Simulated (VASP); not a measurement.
# Ru4C in VASP: relaxation of the atoms with PBEsol

Aim: the relaxation of the atoms of Ru4C with PBEsol.

All numbers are computed with VASP 6.6.1; they aren't measurements. Logs are shortened: lines on timing, memory, paths and dates and some standing lists are left out, and cuts for length are marked.

## (1) The cell of the first run

The cell holds a slab with vacuum, 5 atoms: a = 2.690 Å, b = 2.690 Å, c = 25.378 Å, α = 90.00°, β = 90.00°, γ = 120.00°.

## (2) Relaxation of the atoms, PBEsol

Input file INCAR:

```
ALGO = Normal ; DIPOL = 0.5 0.5 0.497
EDIFF = 1E-7 ; EDIFFG = -0.03
ENCUT = 520 ; GGA = PS
GGA_COMPAT = F ; IBRION = 2
IDIPOL = 3 ; ISIF = 2
ISMEAR = 0 ; LASPH = T
LCHARG = F ; LDIPOL = T
LREAL = F ; LWAVE = F
NELM = 120 ; NELMDL = -8
NELMIN = 4 ; NSW = 90
PREC = Accurate ; SIGMA = 0.1
```

Input file KPOINTS:

```
k-points
0
Gamma
  12 12 1
```

Input file POSCAR:

```
Ru4C
1.0
    2.6895239995      0.0000000000      0.0000000000
   -1.3447619997      2.3291961076      0.0000000000
    0.0000000000      0.0000000000     25.3778814273
Ru C
4 1
Selective dynamics
Direct
    0.6666666667      0.3333333333      0.3349373360  F F F
    0.3333333333      0.6666666667      0.4187095170  F F F
    0.6666666667      0.3333333333      0.5021381753  T T T
    0.3333333333      0.6666666667      0.5831114261  T T T
    0.0000000000      0.0000000000      0.6461584540  T T T
```

Potentials or basis: VASP PAW PBE potentials, release 64 (Ru_pv, C).

The run is started by

```bash
$ cat potpaw_PBE.64/Ru_pv/POTCAR potpaw_PBE.64/C/POTCAR > POTCAR
$ mpirun -np 1 vasp_std > vasp.out
```

OUTCAR:

```text
EDIFF = 1E-7
   EDIFFG = -0.03
   ENCUT = 520
   GGA = PS
   IBRION = 2
   ISIF = 2
   ISMEAR = 0
   LASPH = T
   LREAL = F
   NELM = 120
   NELMDL = -8
   NELMIN = 4
   NSW = 90
   PREC = Accurate

 ion  position               nearest neighbor table
   1  0.667  0.333  0.335-   2 2.63   2 2.63   2 2.63
   2  0.333  0.667  0.419-   3 2.63   3 2.63   3 2.63   1 2.63   1 2.63   1 2.63
   3  0.667  0.333  0.502-   4 2.58   4 2.58   4 2.58   2 2.63   2 2.63   2 2.63
   4  0.333  0.667  0.583-   5 2.23   5 2.23   5 2.23   3 2.58   3 2.58   3 2.58
   5  0.000  0.000  0.646-   4 2.23   4 2.23   4 2.23

  LATTYP: Found a hexagonal cell.
 ALAT       =     2.6895239995
 C/A-ratio  =     9.4358263514

  Lattice vectors:

 A1 = (   2.6895239995,   0.0000000000,   0.0000000000)
 A2 = (  -1.3447619997,   2.3291961076,   0.0000000000)
 A3 = (   0.0000000000,   0.0000000000,  25.3778814273)

Analysis of symmetry for initial positions (statically):
=====================================================================
 Subroutine PRICEL returns:
 Original cell was already a primitive cell.

 Routine SETGRP: Setting up the symmetry group for a
 hexagonal supercell.

 Subroutine GETGRP returns: Found  6 space group operations
 (whereof  6 operations were pure point group operations)
 out of a pool of 24 trial point group operations.

The static configuration has the point symmetry C_3v.

Analysis of symmetry for dynamics (positions and initial velocities):
=====================================================================
 Subroutine PRICEL returns:
 Original cell was already a primitive cell.

 Routine SETGRP: Setting up the symmetry group for a
 hexagonal supercell.

 Subroutine GETGRP returns: Found  6 space group operations
 (whereof  6 operations were pure point group operations)
 out of a pool of 24 trial point group operations.

The dynamic configuration has the point symmetry C_3v.

Analysis of constrained symmetry for selective dynamics:
=====================================================================
 Subroutine PRICEL returns:
 Original cell was already a primitive cell.

 Routine SETGRP: Setting up the symmetry group for a
 hexagonal supercell.

 Subroutine GETGRP returns: Found  6 space group operations
 (whereof  6 operations were pure point group operations)
 out of a pool of 24 trial point group operations.

The constrained configuration has the point symmetry C_3v.

 Subroutine INISYM returns: Found  6 space group operations
 (whereof  6 operations are pure point group operations),
 and found     1 'primitive' translations

----------------------------------------------------------------------------------------

                                     Primitive cell

  volume of cell :     158.9779

  direct lattice vectors                    reciprocal lattice vectors
     2.689523999  0.000000000  0.000000000     0.371813005  0.214666338  0.000000000
    -1.344762000  2.329196108  0.000000000     0.000000000  0.429332677  0.000000000
     0.000000000  0.000000000 25.377881427     0.000000000  0.000000000  0.039404392

  length of vectors
     2.689523999  2.689523999 25.377881427     0.429332677  0.429332677  0.039404392

  position of ions in fractional coordinates (direct lattice)
     0.666666667  0.333333333  0.334937336
     0.333333333  0.666666667  0.418709517
     0.666666667  0.333333333  0.502138175
     0.333333333  0.666666667  0.583111426
     0.000000000  0.000000000  0.646158454

  ion indices of the primitive-cell ions
   primitive index   ion index
                 1           1
                 2           2
                 3           3
                 4           4
                 5           5

----------------------------------------------------------------------------------------

 KPOINTS: k-points

Automatic generation of k-mesh.
 Grid dimensions read from file:
 generate k-points for:   12   12    1

 Generating k-lattice:

  Cartesian coordinates                     Fractional coordinates (reciprocal lattice)
     0.030984417  0.017888862  0.000000000     0.083333333  0.000000000  0.000000000
     0.000000000  0.035777723  0.000000000     0.000000000  0.083333333  0.000000000
     0.000000000  0.000000000  0.039404392     0.000000000  0.000000000  1.000000000

  Length of vectors
     0.035777723  0.035777723  0.039404392

  Shift w.r.t. Gamma in fractional coordinates (k-lattice)
     0.000000000  0.000000000  0.000000000

 Subroutine IBZKPT returns following result:
 ===========================================

 Found     19 irreducible k-points:

 Following reciprocal coordinates:
            Coordinates               Weight
  0.000000  0.000000  0.000000      1.000000
  0.083333  0.000000  0.000000      6.000000
  0.166667  0.000000  0.000000      6.000000
  0.250000 -0.000000  0.000000      6.000000
  0.333333  0.000000  0.000000      6.000000
  0.416667 -0.000000  0.000000      6.000000
[... 11 lines left out ...]
  0.333333  0.250000  0.000000     12.000000
  0.333333  0.333333  0.000000      2.000000
   k-points           NKPTS =     19   k-points in BZ     NKDIM =     19   number of bands    NBANDS=     36
   number of dos      NEDOS =    301   number of ions     NIONS =      5
   total plane-waves  NPLWV =  76800
   dimension x,y,z NGX =    20 NGY =   20 NGZ =  192
   dimension x,y,z NGXF=    40 NGYF=   40 NGZF=  384
   ions per type =               4   1
   NGX,Y,Z   is equivalent  to a cutoff of  12.36, 12.36, 12.58 a.u.
   NGXF,Y,Z  is equivalent  to a cutoff of  24.72, 24.72, 25.16 a.u.
 SYSTEM =  unknown system
   PREC   = accura    normal or accurate (medium, high low for compatibility)
   ISTART =      0    job   : 0-new  1-cont  2-samecut
   ICHARG =      2    charge: 1-file 2-atom 10-const
   ISPIN  =      1    spin polarized calculation?
   LNONCOLLINEAR =      F non collinear calculations
   LSORBIT =      F    spin-orbit coupling
   LASPH  =      T    aspherical Exc in radial PAW
   ENCUT  =  520.0 eV  38.22 Ry    6.18 a.u.   5.00  5.00 47.19*2*pi/ulx,y,z
   NELM   =    120;   NELMIN=  4; NELMDL= -8     # of ELM steps
   EDIFF  = 0.1E-06   stopping-criterion for ELM
   LREAL  =      F    real-space projection
   EDIFFG = -.3E-01   stopping-criterion for IOM
   NSW    =     90    number of steps for IOM
   IBRION =      2    ionic relax: 0-MD 1-quasi-New 2-CG
   NFREE  =      1    steps in history (QN), initial steepest desc. (CG)
   ISIF   =      2    stress and relaxation
   ISYM   =      2    0-nonsym 1-usesym 2-fastsym
   POTIM  = 0.5000    time-step for ionic-motion
   TEBEG  =    0.0;   TEEND  =   0.0 temperature during run
   PSTRESS=    0.0 pullay stress
   NELECT =      60.0000    total number of electrons
   NUPDOWN=      -1.0000    fix difference up-down
   EMIN   =  10.00;   EMAX   =-10.00  energy-range for DOS
   EFERMI =   0.00;   METHOD = LEGACY
   ISMEAR =     0;   SIGMA  =   0.10  broadening in eV -4-tet -1-fermi 0-gaus
   EFERMI_NEDOS =   21; number of points for ismear=-14 and -15
   IALGO  =     38    algorithm
   IMIX   =      4    mixing-type and parameters
     AMIX     =   0.40;   BMIX     =  1.00
     AMIX_MAG =   1.60;   BMIX_MAG =  1.00
  volume/ion in A,a.u.               =      31.80       214.57
  Fermi-wavevector in a.u.,A,eV,Ry     =   1.183077  2.235691 19.043679  1.399671
  Thomas-Fermi vector in A             =   2.319318
   LORBIT       =      0    0 simple, 1 ext, 2 COOP (PROOUT), +10 PAW based schemes
   GGA     = PS    functional components
   LHFCALC =     F    Hartree Fock is set to
   AEXX    =    0.0000 exact exchange contribution
   IVDW    =     0    specifies the selected vdW correction
   LEPSILON=     F    determine dielectric tensor
   LRPA    =     F    only Hartree local field effects (RPA)
 conjugate gradient relaxation of ions
 non-spin polarized calculation
 Gauss-broadening in eV      SIGMA  =   0.10
  energy-cutoff  :      520.00
  volume of cell :      158.98
 maximum number of plane-waves:      4335
 NGX is ok and might be reduce to    20
   NGX =  9   NGY =  9   NGZ = 95

--------------------------------------- Ionic step        1  -------------------------------------------

 number of electron      60.0000003 magnetization

 Free energy of the ion-electron system (eV)
  ---------------------------------------------------
  ext. energy  EPLUGINS =         0.00000000
  ---------------------------------------------------
  free energy    TOTEN  =       -45.06284255 eV

  energy without entropy =      -45.04000692  energy(sigma->0) =      -45.05142474

------------------------ aborting loop because EDIFF is reached ----------------------------------------

  FORCE on cell =-STRESS in cart. coord.  units (eV):
  Direction    XX          YY          ZZ          XY          YZ          ZX
  --------------------------------------------------------------------------------------
  -------------------------------------------------------------------------------------
  Total       -2.8487486     -2.8487486     -2.2207929     -0.0000000      0.0000000      0.0000000
  in kB      -28.7096481    -28.7096481    -22.3811192     -0.0000000      0.0000000      0.0000000
  external PRESSURE =     -26.6001385 kB  Pullay stress =       0.0000000 kB
[... 98 lines left out ...]
  FREE ENERGIE OF THE ION-ELECTRON SYSTEM (eV)
  ---------------------------------------------------
  free  energy   TOTEN  =       -46.0554906965 eV

  energy  without entropy=      -46.0320899886  energy(sigma->0) =      -46.04379034

 dipolmoment           0.000000      0.000000     -0.003375 electrons x Angstroem

[... ionic steps 4 to 8 ...]

--------------------------------------- Ionic step        9  -------------------------------------------

 number of electron      60.0000005 magnetization

------------------------ aborting loop because EDIFF is reached ----------------------------------------

  FORCE on cell =-STRESS in cart. coord.  units (eV):
  Direction    XX          YY          ZZ          XY          YZ          ZX
  --------------------------------------------------------------------------------------
  -------------------------------------------------------------------------------------
  Total        2.1985560      2.1985560     -2.2041257      0.0000000      0.0000000      0.0000000
  in kB       22.1570157     22.1570157    -22.2131470      0.0000000      0.0000000      0.0000000
  external PRESSURE =       7.3669615 kB  Pullay stress =       0.0000000 kB
[... 63 lines left out ...]
  energy  without entropy=      -46.1285068535  energy(sigma->0) =      -46.13693163

--------------------------------------- Ionic step       11  -------------------------------------------

 number of electron      60.0000004 magnetization

 dipolmoment           0.000000      0.000000      0.012657 electrons x Angstroem

 Free energy of the ion-electron system (eV)
  ---------------------------------------------------
  ext. energy  EPLUGINS =         0.00000000
  ---------------------------------------------------
  free energy    TOTEN  =       -46.14548791 eV

  energy without entropy =      -46.12863975  energy(sigma->0) =      -46.13706383

 E-fermi :   1.3373     XC(G=0):  -6.0568

 val. band max:        1.3083163368   @ k =   0.1667   0.0833   0.0000
 cond. band min:       1.3491117518   @ k =   0.1667   0.1667   0.0000
 fundamental gap:      0.0407954149
 Fermi energy:         1.3372768508

 k-point     1 :       0.0000    0.0000    0.0000
  band No.  band energies     occupation
      1     -42.2939      2.00000
      2     -42.0757      2.00000
      3     -41.6746      2.00000
      4     -41.6746      2.00000
      5     -41.5584      2.00000
      6     -41.4898      2.00000
[... 730 lines left out ...]
     35       4.2396      0.00000
     36       7.0336      0.00000

------------------------ aborting loop because EDIFF is reached ----------------------------------------

 vacuum level on the upper side and lower side of the slab       (xc-potential included)         0.171        -0.186

  FORCE on cell =-STRESS in cart. coord.  units (eV):
  Direction    XX          YY          ZZ          XY          YZ          ZX
  --------------------------------------------------------------------------------------
  -------------------------------------------------------------------------------------
  Total        2.2294683      2.2294683     -2.1421568      0.0000000      0.0000000      0.0000000
  in kB       22.4685502     22.4685502    -21.5886253      0.0000000      0.0000000      0.0000000
  external PRESSURE =       7.7828250 kB  Pullay stress =       0.0000000 kB

 VOLUME and BASIS-vectors are now :
 -----------------------------------------------------------------------------
  energy-cutoff  :      520.00
  volume of cell :      158.98
      direct lattice vectors                 reciprocal lattice vectors
     2.689523999  0.000000000  0.000000000     0.371813005  0.214666338  0.000000000
    -1.344762000  2.329196108  0.000000000     0.000000000  0.429332677  0.000000000
     0.000000000  0.000000000 25.377881427     0.000000000  0.000000000  0.039404392
[... 11 lines left out ...]
  FREE ENERGIE OF THE ION-ELECTRON SYSTEM (eV)
  ---------------------------------------------------
  free  energy   TOTEN  =       -46.1454879072 eV

  energy  without entropy=      -46.1286397504  energy(sigma->0) =      -46.13706383

 reached required accuracy - stopping structural energy minimisation

 vacuum level on the upper side and lower side of the slab         6.967         6.603
```

Wall time 29 min (1 thread of Intel Xeon Platinum 8259CL at 2.50GHz (Skylake/Cascade Lake), shared host); peak memory 0.31 GiB.

Results:

```yaml
Free_energy: -46.1455 eV
Energy_gained_by_relaxing: 216.5 meV/atom
Ionic_steps: 11
Band_gap_on_the_k_mesh: zero (bands 30 and 31 overlap by 2.17 eV)
```

The path:
```csv
step,energy change (eV),largest force on free atoms (eV/Å),pressure (GPa)
1,0.0000,4.1079,-2.66
2,-0.9126,1.8164,-1.12
3,-0.9926,1.7399,1.16
4,-0.9986,1.5144,0.55
5,-1.0588,0.9496,1.67
6,-1.0634,0.6507,1.39
7,-1.0813,0.1702,0.53
8,-1.0823,0.0825,0.67
9,-1.0825,0.0311,0.74
10,-1.0825,0.0434,0.76
11,-1.0826,0.0299,0.78
```

Final structure:
```xyz
5
Lattice="2.6895 0.0000 0.0000 -1.3448 2.3292 0.0000 0.0000 0.0000 25.3779" Properties=species:S:1:pos:R:3 pbc="T T T"
Ru    1.3448    0.7764    8.5000
Ru    0.0000    1.5528   10.6260
Ru    1.3448    0.7764   12.7066
Ru    0.0000    1.5528   15.0697
C     0.0000    0.0000   16.2081
```

Caveat: the PAW data sets were made with another functional, which shifts forces and pressure a little.

The gap in the log of VASP goes by the Fermi energy; the results here count the filled bands.